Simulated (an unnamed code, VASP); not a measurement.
**AlH3 (Pnnm (measured, COD) AlH3, size series): VASP beside the unnamed code**

Wanted: the spread between two codes on one cell, functional and k mesh. The cell is taken from a series of runs on this material, whose earlier steps may have relaxed, scaled, displaced or heated it; both programs get it as it stands.

Program: the unnamed code. Level of theory: plane waves, with VASP 6.6.1 beside it; PBE. Results are calculated unless marked as measured.

## 1. The structure

The cell holds 192 atoms: 48 Al and 144 H. Cell: a = 10.859 Å, b = 14.851 Å, c = 11.657 Å, α = 90.0°, β = 90.0°, γ = 90.0°. It derives from AlH3 (Pnnm (measured, COD)), repeated 2×2×2. As first built, before any earlier steps moved the atoms or strained the cell (in the runner's words): Pnnm (measured, COD) AlH3 (cell 5.381, 7.356, 5.775, 90, 90, 90), 2 x 2 x 2 conventional cells; ideal positions.

## 2. VASP: single point, PBE

A single point takes one fixed geometry, so differences don't come from the geometry; what else differs is listed under the comparison.

Lines of VASP's logs that name or quote its potential files are left out.

File INCAR:

```
SYSTEM = AlH3
PREC = Accurate
ENCUT = 400
EDIFF = 1E-06
NELM = 120
ISMEAR = -1
SIGMA = 0.025
LREAL = Auto
ALGO = Normal
GGA = PE
NBANDS = 278
LORBIT = 11
LWAVE = .FALSE.
LCHARG = .FALSE.
ISIF = 2
LASPH = .TRUE.
GGA_COMPAT = .FALSE.
EFERMI = MIDGAP
```

File POSCAR:

```
AlH3
1.0
   10.8587710000      0.0000000000      0.0000000000
    0.0000000000     14.8511720000      0.0000000000
    0.0000000000      0.0000000000     11.6569190000
Al H
48 144
Direct
    0.0000000000      0.0000000000      0.2500000000
    0.2500000000      0.2500000000      0.0000000000
    0.3943890000      0.0428360000      0.0000000000
    0.1056110000      0.4571640000      0.0000000000
    0.3556110000      0.2928360000      0.2500000000
    0.1443890000      0.2071640000      0.2500000000
    0.0000000000      0.0000000000      0.7500000000
    0.2500000000      0.2500000000      0.5000000000
    0.3943890000      0.0428360000      0.5000000000
    0.1056110000      0.4571640000      0.5000000000
    0.3556110000      0.2928360000      0.7500000000
    0.1443890000      0.2071640000      0.7500000000
    0.0000000000      0.5000000000      0.2500000000
    0.2500000000      0.7500000000      0.0000000000
    0.3943890000      0.5428360000      0.0000000000
    0.1056110000      0.9571640000      0.0000000000
    0.3556110000      0.7928360000      0.2500000000
    0.1443890000      0.7071640000      0.2500000000
    0.0000000000      0.5000000000      0.7500000000
    0.2500000000      0.7500000000      0.5000000000
    0.3943890000      0.5428360000      0.5000000000
    0.1056110000      0.9571640000      0.5000000000
    0.3556110000      0.7928360000      0.7500000000
    0.1443890000      0.7071640000      0.7500000000
    0.5000000000      0.0000000000      0.2500000000
    0.7500000000      0.2500000000      0.0000000000
    0.8943890000      0.0428360000      0.0000000000
    0.6056110000      0.4571640000      0.0000000000
    0.8556110000      0.2928360000      0.2500000000
    0.6443890000      0.2071640000      0.2500000000
[... 156 atom lines left out ...]
    0.7005650000      0.8190180000      0.7500000000
    0.7994350000      0.6809820000      0.7500000000
    0.8375650000      0.6504240000      0.5000000000
    0.6624350000      0.8495760000      0.5000000000
    0.9124350000      0.9004240000      0.7500000000
    0.5875650000      0.5995760000      0.7500000000
```

File KPOINTS:

```
Automatic mesh
0
Gamma
1 1 1
0 0 0
```

The projector-augmented-wave data sets are Al and H (PBE family, release 64).

On the command line:

```console
> export OMP_NUM_THREADS=4
> mpirun -np 1 vasp_gam
```

The program printed:

```text
[banner, memory and clock lines left out]
running    1 mpi-ranks, on    1 nodes
[...]
Offloading initialized ...    1 GPUs detected
[...]
LDA part: xc-table for (Slater+PW92), standard interpolation
 POSCAR, INCAR and KPOINTS ok, starting setup
[...]
entering main loop
       N       E                     dE             d eps       ncg     rms          rms(c)
DAV:   1     0.886195244278E+03    0.88620E+03   -0.98003E+04   556   0.719E+02
DAV:   2    -0.495302948919E+03   -0.13815E+04   -0.11868E+04   832   0.153E+02
DAV:   3    -0.696145811367E+03   -0.20084E+03   -0.19668E+03   664   0.525E+01
DAV:   4    -0.701804783777E+03   -0.56590E+01   -0.56497E+01   688   0.961E+00
[...]
DAV:  13    -0.665926813356E+03   -0.35436E-05   -0.67906E-05   680   0.136E-02    0.795E-03
DAV:  14    -0.665926818112E+03   -0.47564E-05   -0.12066E-05   624   0.517E-03    0.528E-03
DAV:  15    -0.665926818099E+03    0.13373E-07   -0.66612E-07   520   0.151E-03
   1 F= -.66592682E+03 E0= -.66592682E+03  d E =0.000000E+00
```

From OUTCAR (step 2):

```text
  FREE ENERGIE OF THE ION-ELECTRON SYSTEM (eV)
  ---------------------------------------------------
  free  energy   TOTEN  =      -665.9268180989 eV

  energy  without entropy=     -665.9268180989  energy(sigma->0) =     -665.92681810
```

The run ends at a pressure of -0.60 GPa, with forces up to 0.018 eV/Å.

## 3. The unnamed code: single point, PBE

The unnamed code runs on its PAW soft_1 files.

The same cell, functional, mesh and smearing now go to the unnamed code, which takes its cutoff from its data sets.

File input.yaml:

```yaml
crystal:
  lattice:
    - [10.858771269651328, -2.711796132166445e-33, 0.0]
    - [-3.707136090798477e-33, 14.85117160514797, -5.79240014187262e-35]
    - [0.0, -4.5478471972440445e-35, 11.656918510583697]
  atoms:
    - { symbol: Al, position: [-5.373389200636877e-19, -1.3266018016952726e-19, 0.24999999999999997] }
    - { symbol: Al, position: [0.25, 0.25, 1.8773738506441594e-20] }
    - { symbol: Al, position: [0.39438941732341665, 0.042835921144916786, 1.8773738506441555e-20] }
    - { symbol: Al, position: [0.10561058267658334, 0.45716407885508326, 1.8773738506441468e-20] }
    - { symbol: Al, position: [0.35561058267658335, 0.29283592114491686, 0.24999999999999997] }
    - { symbol: Al, position: [0.14438941732341667, 0.2071640788550832, 0.24999999999999997] }
    - { symbol: H, position: [-5.373389200636871e-19, 0.25, 0.24999999999999997] }
    - { symbol: H, position: [0.25, -1.326601801695264e-19, 1.8773738506441516e-20] }
    - { symbol: H, position: [0.39957827483121566, 0.04200105690289656, 0.14874055917592208] }
    - { symbol: H, position: [0.10042172516878435, 0.4579989430971035, 0.14874055917592208] }
    - { symbol: H, position: [0.35042172516878445, 0.2920010569028965, 0.10125944082407791] }
    - { symbol: H, position: [0.14957827483121564, 0.20799894309710343, 0.10125944082407791] }
    - { symbol: H, position: [0.10042172516878434, 0.4579989430971035, 0.3512594408240779] }
    - { symbol: H, position: [0.39957827483121566, 0.04200105690289656, 0.3512594408240779] }
    - { symbol: H, position: [0.14957827483121566, 0.20799894309710343, 0.398740559175922] }
    - { symbol: H, position: [0.35042172516878445, 0.2920010569028965, 0.398740559175922] }
    - { symbol: H, position: [0.049435075084259594, 0.0690177611850085, 1.8773738506441672e-20] }
    - { symbol: H, position: [0.4505649249157404, 0.4309822388149915, 1.8773738506441642e-20] }
    - { symbol: H, position: [0.2005649249157404, 0.3190177611850085, 0.24999999999999997] }
    - { symbol: H, position: [0.29943507508425965, 0.18098223881499145, 0.24999999999999997] }
    - { symbol: H, position: [0.3375650440298444, 0.1504240193681367, 1.877373850644155e-20] }
    - { symbol: H, position: [0.16243495597015567, 0.34957598063186335, 1.8773738506441546e-20] }
    - { symbol: H, position: [0.41243495597015567, 0.4004240193681367, 0.24999999999999997] }
    - { symbol: H, position: [0.08756504402984433, 0.09957598063186332, 0.24999999999999997] }
    - { symbol: Al, position: [-5.373389200636875e-19, -1.3266018016952726e-19, 0.7499999999999999] }
    - { symbol: Al, position: [0.25, 0.25, 0.49999999999999994] }
    - { symbol: Al, position: [0.39438941732341665, 0.042835921144916786, 0.49999999999999994] }
    - { symbol: Al, position: [0.10561058267658334, 0.45716407885508326, 0.49999999999999994] }
    - { symbol: Al, position: [0.35561058267658335, 0.29283592114491686, 0.7499999999999999] }
    - { symbol: Al, position: [0.14438941732341667, 0.2071640788550832, 0.7499999999999999] }
    - { symbol: H, position: [-5.373389200636875e-19, 0.25, 0.7499999999999999] }
    - { symbol: H, position: [0.25, -1.3266018016952714e-19, 0.49999999999999994] }
    - { symbol: H, position: [0.39957827483121566, 0.04200105690289656, 0.648740559175922] }
    - { symbol: H, position: [0.10042172516878435, 0.4579989430971035, 0.648740559175922] }
    - { symbol: H, position: [0.35042172516878445, 0.2920010569028965, 0.6012594408240778] }
    - { symbol: H, position: [0.14957827483121566, 0.20799894309710343, 0.6012594408240778] }
    - { symbol: H, position: [0.10042172516878435, 0.4579989430971035, 0.851259440824078] }
    - { symbol: H, position: [0.39957827483121566, 0.04200105690289656, 0.851259440824078] }
    - { symbol: H, position: [0.14957827483121564, 0.20799894309710343, 0.8987405591759218] }
    - { symbol: H, position: [0.35042172516878445, 0.2920010569028965, 0.8987405591759218] }
    - { symbol: H, position: [0.049435075084259594, 0.0690177611850085, 0.49999999999999994] }
    - { symbol: H, position: [0.4505649249157404, 0.4309822388149915, 0.49999999999999994] }
    - { symbol: H, position: [0.2005649249157404, 0.3190177611850085, 0.7499999999999999] }
    - { symbol: H, position: [0.29943507508425965, 0.18098223881499145, 0.7499999999999999] }
    - { symbol: H, position: [0.3375650440298444, 0.1504240193681367, 0.49999999999999994] }
    - { symbol: H, position: [0.16243495597015567, 0.34957598063186335, 0.49999999999999994] }
    - { symbol: H, position: [0.41243495597015567, 0.4004240193681367, 0.7499999999999999] }
    - { symbol: H, position: [0.08756504402984433, 0.09957598063186332, 0.7499999999999999] }
    - { symbol: Al, position: [-5.373389200636878e-19, 0.49999999999999994, 0.24999999999999997] }
    - { symbol: Al, position: [0.25, 0.75, 1.8773738506441597e-20] }
    - { symbol: Al, position: [0.39438941732341665, 0.5428359211449167, 1.877373850644153e-20] }
[... 36 lines left out ...]
    - { symbol: H, position: [0.14957827483121564, 0.7079989430971034, 0.8987405591759218] }
    - { symbol: H, position: [0.35042172516878445, 0.7920010569028967, 0.8987405591759218] }
    - { symbol: H, position: [0.049435075084259594, 0.5690177611850084, 0.49999999999999994] }
    - { symbol: H, position: [0.4505649249157404, 0.9309822388149916, 0.49999999999999994] }
    - { symbol: H, position: [0.2005649249157404, 0.8190177611850084, 0.7499999999999999] }
    - { symbol: H, position: [0.29943507508425965, 0.6809822388149915, 0.7499999999999999] }
    - { symbol: H, position: [0.3375650440298444, 0.650424019368137, 0.49999999999999994] }
    - { symbol: H, position: [0.16243495597015567, 0.8495759806318632, 0.49999999999999994] }
    - { symbol: H, position: [0.41243495597015567, 0.9004240193681368, 0.7499999999999999] }
    - { symbol: H, position: [0.08756504402984433, 0.5995759806318633, 0.7499999999999999] }
    - { symbol: Al, position: [0.49999999999999994, -1.3266018016952697e-19, 0.24999999999999997] }
    - { symbol: Al, position: [0.75, 0.25, 1.877373850644154e-20] }
    - { symbol: Al, position: [0.8943894173234168, 0.042835921144916786, 1.8773738506441492e-20] }
    - { symbol: Al, position: [0.6056105826765834, 0.45716407885508326, 1.8773738506441693e-20] }
    - { symbol: Al, position: [0.8556105826765833, 0.29283592114491686, 0.24999999999999997] }
    - { symbol: Al, position: [0.6443894173234168, 0.2071640788550832, 0.24999999999999997] }
    - { symbol: H, position: [0.49999999999999994, 0.25, 0.24999999999999997] }
    - { symbol: H, position: [0.75, -1.3266018016952673e-19, 1.877373850644152e-20] }
    - { symbol: H, position: [0.8995782748312158, 0.04200105690289656, 0.14874055917592208] }
    - { symbol: H, position: [0.6004217251687843, 0.4579989430971035, 0.14874055917592208] }
    - { symbol: H, position: [0.8504217251687846, 0.2920010569028965, 0.10125944082407791] }
    - { symbol: H, position: [0.6495782748312157, 0.20799894309710343, 0.10125944082407791] }
    - { symbol: H, position: [0.6004217251687843, 0.4579989430971035, 0.3512594408240779] }
    - { symbol: H, position: [0.8995782748312158, 0.04200105690289656, 0.3512594408240779] }
    - { symbol: H, position: [0.6495782748312157, 0.20799894309710343, 0.398740559175922] }
    - { symbol: H, position: [0.8504217251687846, 0.2920010569028965, 0.398740559175922] }
    - { symbol: H, position: [0.5494350750842597, 0.06901776118500852, 1.8773738506441525e-20] }
    - { symbol: H, position: [0.9505649249157404, 0.4309822388149915, 1.8773738506441555e-20] }
    - { symbol: H, position: [0.7005649249157405, 0.3190177611850085, 0.24999999999999997] }
    - { symbol: H, position: [0.7994350750842599, 0.18098223881499145, 0.24999999999999997] }
    - { symbol: H, position: [0.8375650440298444, 0.1504240193681367, 1.877373850644153e-20] }
    - { symbol: H, position: [0.6624349559701557, 0.34957598063186335, 1.8773738506441543e-20] }
    - { symbol: H, position: [0.9124349559701558, 0.4004240193681367, 0.24999999999999997] }
    - { symbol: H, position: [0.5875650440298444, 0.09957598063186332, 0.24999999999999997] }
    - { symbol: Al, position: [0.49999999999999994, -1.3266018016952738e-19, 0.7499999999999999] }
    - { symbol: Al, position: [0.75, 0.25, 0.49999999999999994] }
    - { symbol: Al, position: [0.8943894173234168, 0.042835921144916786, 0.49999999999999994] }
    - { symbol: Al, position: [0.6056105826765834, 0.45716407885508326, 0.49999999999999994] }
    - { symbol: Al, position: [0.8556105826765833, 0.29283592114491686, 0.7499999999999999] }
    - { symbol: Al, position: [0.6443894173234168, 0.2071640788550832, 0.7499999999999999] }
    - { symbol: H, position: [0.49999999999999994, 0.25, 0.7499999999999999] }
    - { symbol: H, position: [0.75, -1.3266018016952704e-19, 0.49999999999999994] }
    - { symbol: H, position: [0.8995782748312158, 0.04200105690289656, 0.648740559175922] }
    - { symbol: H, position: [0.6004217251687843, 0.4579989430971035, 0.648740559175922] }
    - { symbol: H, position: [0.8504217251687846, 0.2920010569028965, 0.6012594408240778] }
    - { symbol: H, position: [0.6495782748312157, 0.20799894309710343, 0.6012594408240778] }
    - { symbol: H, position: [0.6004217251687843, 0.4579989430971035, 0.851259440824078] }
    - { symbol: H, position: [0.8995782748312158, 0.04200105690289656, 0.851259440824078] }
    - { symbol: H, position: [0.6495782748312157, 0.20799894309710343, 0.8987405591759218] }
    - { symbol: H, position: [0.8504217251687846, 0.2920010569028965, 0.8987405591759218] }
    - { symbol: H, position: [0.5494350750842597, 0.06901776118500852, 0.49999999999999994] }
    - { symbol: H, position: [0.9505649249157404, 0.4309822388149915, 0.49999999999999994] }
    - { symbol: H, position: [0.7005649249157405, 0.3190177611850085, 0.7499999999999999] }
    - { symbol: H, position: [0.7994350750842599, 0.18098223881499145, 0.7499999999999999] }
    - { symbol: H, position: [0.8375650440298444, 0.1504240193681367, 0.49999999999999994] }
    - { symbol: H, position: [0.6624349559701557, 0.34957598063186335, 0.49999999999999994] }
    - { symbol: H, position: [0.9124349559701558, 0.4004240193681367, 0.7499999999999999] }
    - { symbol: H, position: [0.5875650440298444, 0.09957598063186332, 0.7499999999999999] }
    - { symbol: Al, position: [0.49999999999999994, 0.49999999999999994, 0.24999999999999997] }
    - { symbol: Al, position: [0.75, 0.75, 1.8773738506441543e-20] }
    - { symbol: Al, position: [0.8943894173234168, 0.5428359211449167, 1.877373850644153e-20] }
    - { symbol: Al, position: [0.6056105826765834, 0.9571640788550831, 1.8773738506441407e-20] }
    - { symbol: Al, position: [0.8556105826765833, 0.7928359211449169, 0.24999999999999997] }
    - { symbol: Al, position: [0.6443894173234168, 0.7071640788550834, 0.24999999999999997] }
    - { symbol: H, position: [0.49999999999999994, 0.75, 0.24999999999999997] }
    - { symbol: H, position: [0.75, 0.49999999999999994, 1.8773738506441522e-20] }
    - { symbol: H, position: [0.8995782748312158, 0.5420010569028966, 0.14874055917592208] }
    - { symbol: H, position: [0.6004217251687843, 0.9579989430971033, 0.14874055917592208] }
    - { symbol: H, position: [0.8504217251687846, 0.7920010569028967, 0.10125944082407791] }
    - { symbol: H, position: [0.6495782748312157, 0.7079989430971034, 0.10125944082407791] }
    - { symbol: H, position: [0.6004217251687843, 0.9579989430971033, 0.3512594408240779] }
    - { symbol: H, position: [0.8995782748312158, 0.5420010569028966, 0.3512594408240779] }
    - { symbol: H, position: [0.6495782748312157, 0.7079989430971034, 0.398740559175922] }
    - { symbol: H, position: [0.8504217251687846, 0.7920010569028967, 0.398740559175922] }
    - { symbol: H, position: [0.5494350750842597, 0.5690177611850084, 1.8773738506441498e-20] }
    - { symbol: H, position: [0.9505649249157404, 0.9309822388149916, 1.8773738506441516e-20] }
    - { symbol: H, position: [0.7005649249157405, 0.8190177611850084, 0.24999999999999997] }
    - { symbol: H, position: [0.7994350750842599, 0.6809822388149915, 0.24999999999999997] }
    - { symbol: H, position: [0.8375650440298444, 0.650424019368137, 1.8773738506441522e-20] }
    - { symbol: H, position: [0.6624349559701557, 0.8495759806318632, 1.877373850644149e-20] }
    - { symbol: H, position: [0.9124349559701558, 0.9004240193681368, 0.24999999999999997] }
    - { symbol: H, position: [0.5875650440298444, 0.5995759806318633, 0.24999999999999997] }
    - { symbol: Al, position: [0.49999999999999994, 0.49999999999999994, 0.7499999999999999] }
    - { symbol: Al, position: [0.75, 0.75, 0.49999999999999994] }
    - { symbol: Al, position: [0.8943894173234168, 0.5428359211449167, 0.49999999999999994] }
    - { symbol: Al, position: [0.6056105826765834, 0.9571640788550831, 0.49999999999999994] }
    - { symbol: Al, position: [0.8556105826765833, 0.7928359211449169, 0.7499999999999999] }
    - { symbol: Al, position: [0.6443894173234168, 0.7071640788550834, 0.7499999999999999] }
    - { symbol: H, position: [0.49999999999999994, 0.75, 0.7499999999999999] }
    - { symbol: H, position: [0.75, 0.49999999999999994, 0.49999999999999994] }
    - { symbol: H, position: [0.8995782748312158, 0.5420010569028966, 0.648740559175922] }
    - { symbol: H, position: [0.6004217251687843, 0.9579989430971033, 0.648740559175922] }
    - { symbol: H, position: [0.8504217251687846, 0.7920010569028967, 0.6012594408240778] }
    - { symbol: H, position: [0.6495782748312157, 0.7079989430971034, 0.6012594408240778] }
    - { symbol: H, position: [0.6004217251687843, 0.9579989430971033, 0.851259440824078] }
    - { symbol: H, position: [0.8995782748312158, 0.5420010569028966, 0.851259440824078] }
    - { symbol: H, position: [0.6495782748312157, 0.7079989430971034, 0.8987405591759218] }
    - { symbol: H, position: [0.8504217251687846, 0.7920010569028967, 0.8987405591759218] }
    - { symbol: H, position: [0.5494350750842597, 0.5690177611850084, 0.49999999999999994] }
    - { symbol: H, position: [0.9505649249157404, 0.9309822388149916, 0.49999999999999994] }
    - { symbol: H, position: [0.7005649249157405, 0.8190177611850084, 0.7499999999999999] }
    - { symbol: H, position: [0.7994350750842599, 0.6809822388149915, 0.7499999999999999] }
    - { symbol: H, position: [0.8375650440298444, 0.650424019368137, 0.49999999999999994] }
    - { symbol: H, position: [0.6624349559701557, 0.8495759806318632, 0.49999999999999994] }
    - { symbol: H, position: [0.9124349559701558, 0.9004240193681368, 0.7499999999999999] }
    - { symbol: H, position: [0.5875650440298444, 0.5995759806318633, 0.7499999999999999] }
kpoints:
  mp_grid:
    grid: [1, 1, 1]
hamiltonian:
  xc: pbe
  pseudopotentials:
    kind: paw
    xc_functional: pbe
    paw:
      folder: "./paw"
scf:
  occupations:
    method: fermi_dirac
    width: 0.025
output:
  forces: true
  eigenvalues: true
```

On the command line:

```console
> python optimise.py
```

This run, without the script's others, took 6.6 s on 4 threads of AMD EPYC 9R14 (Zen 4), shared host.

## 4. Differences

Known differences besides the potentials themselves: the unnamed code takes its cutoff from its data sets, VASP runs at 400 eV. Total energies have different zeros and are not compared.

Both answers:

```tsv
quantity	unnamed code	VASP	difference
gap on the k mesh (eV)	3.331	3.315	+0.015
```

The largest component of a force difference here is 12 meV/Å. A gap on the mesh is an upper bound, since the band edges may lie between its points.

## 5. Summary of results

| Item | Value |
| --- | --- |
| difference in gap on the k mesh (single point, PBE) | 0.015 eV |

What this shows: The difference in gap on the k mesh is 0.015 eV (single point, PBE), within the 0.08 eV picked in this series as the mark of a large difference. Such differences can come from data sets, numerical settings and the points named under the comparisons, not from the functional's error against experiment.

[Lines on the potential files, build, host, timing and source positions are cut from VASP's logs without a mark.]

[Logs are printed without paths, hosts, clocks, repeated set-up lines and the standing remarks that a program may print on its own settings, such as how far it seeks lower states.]

[Hosts, paths, dates, database ids (printed as entryN), source tags and the programs' standing remarks are cut or masked in the printed files.]

[VASP runs that did not converge can be left out without a line of their own.]
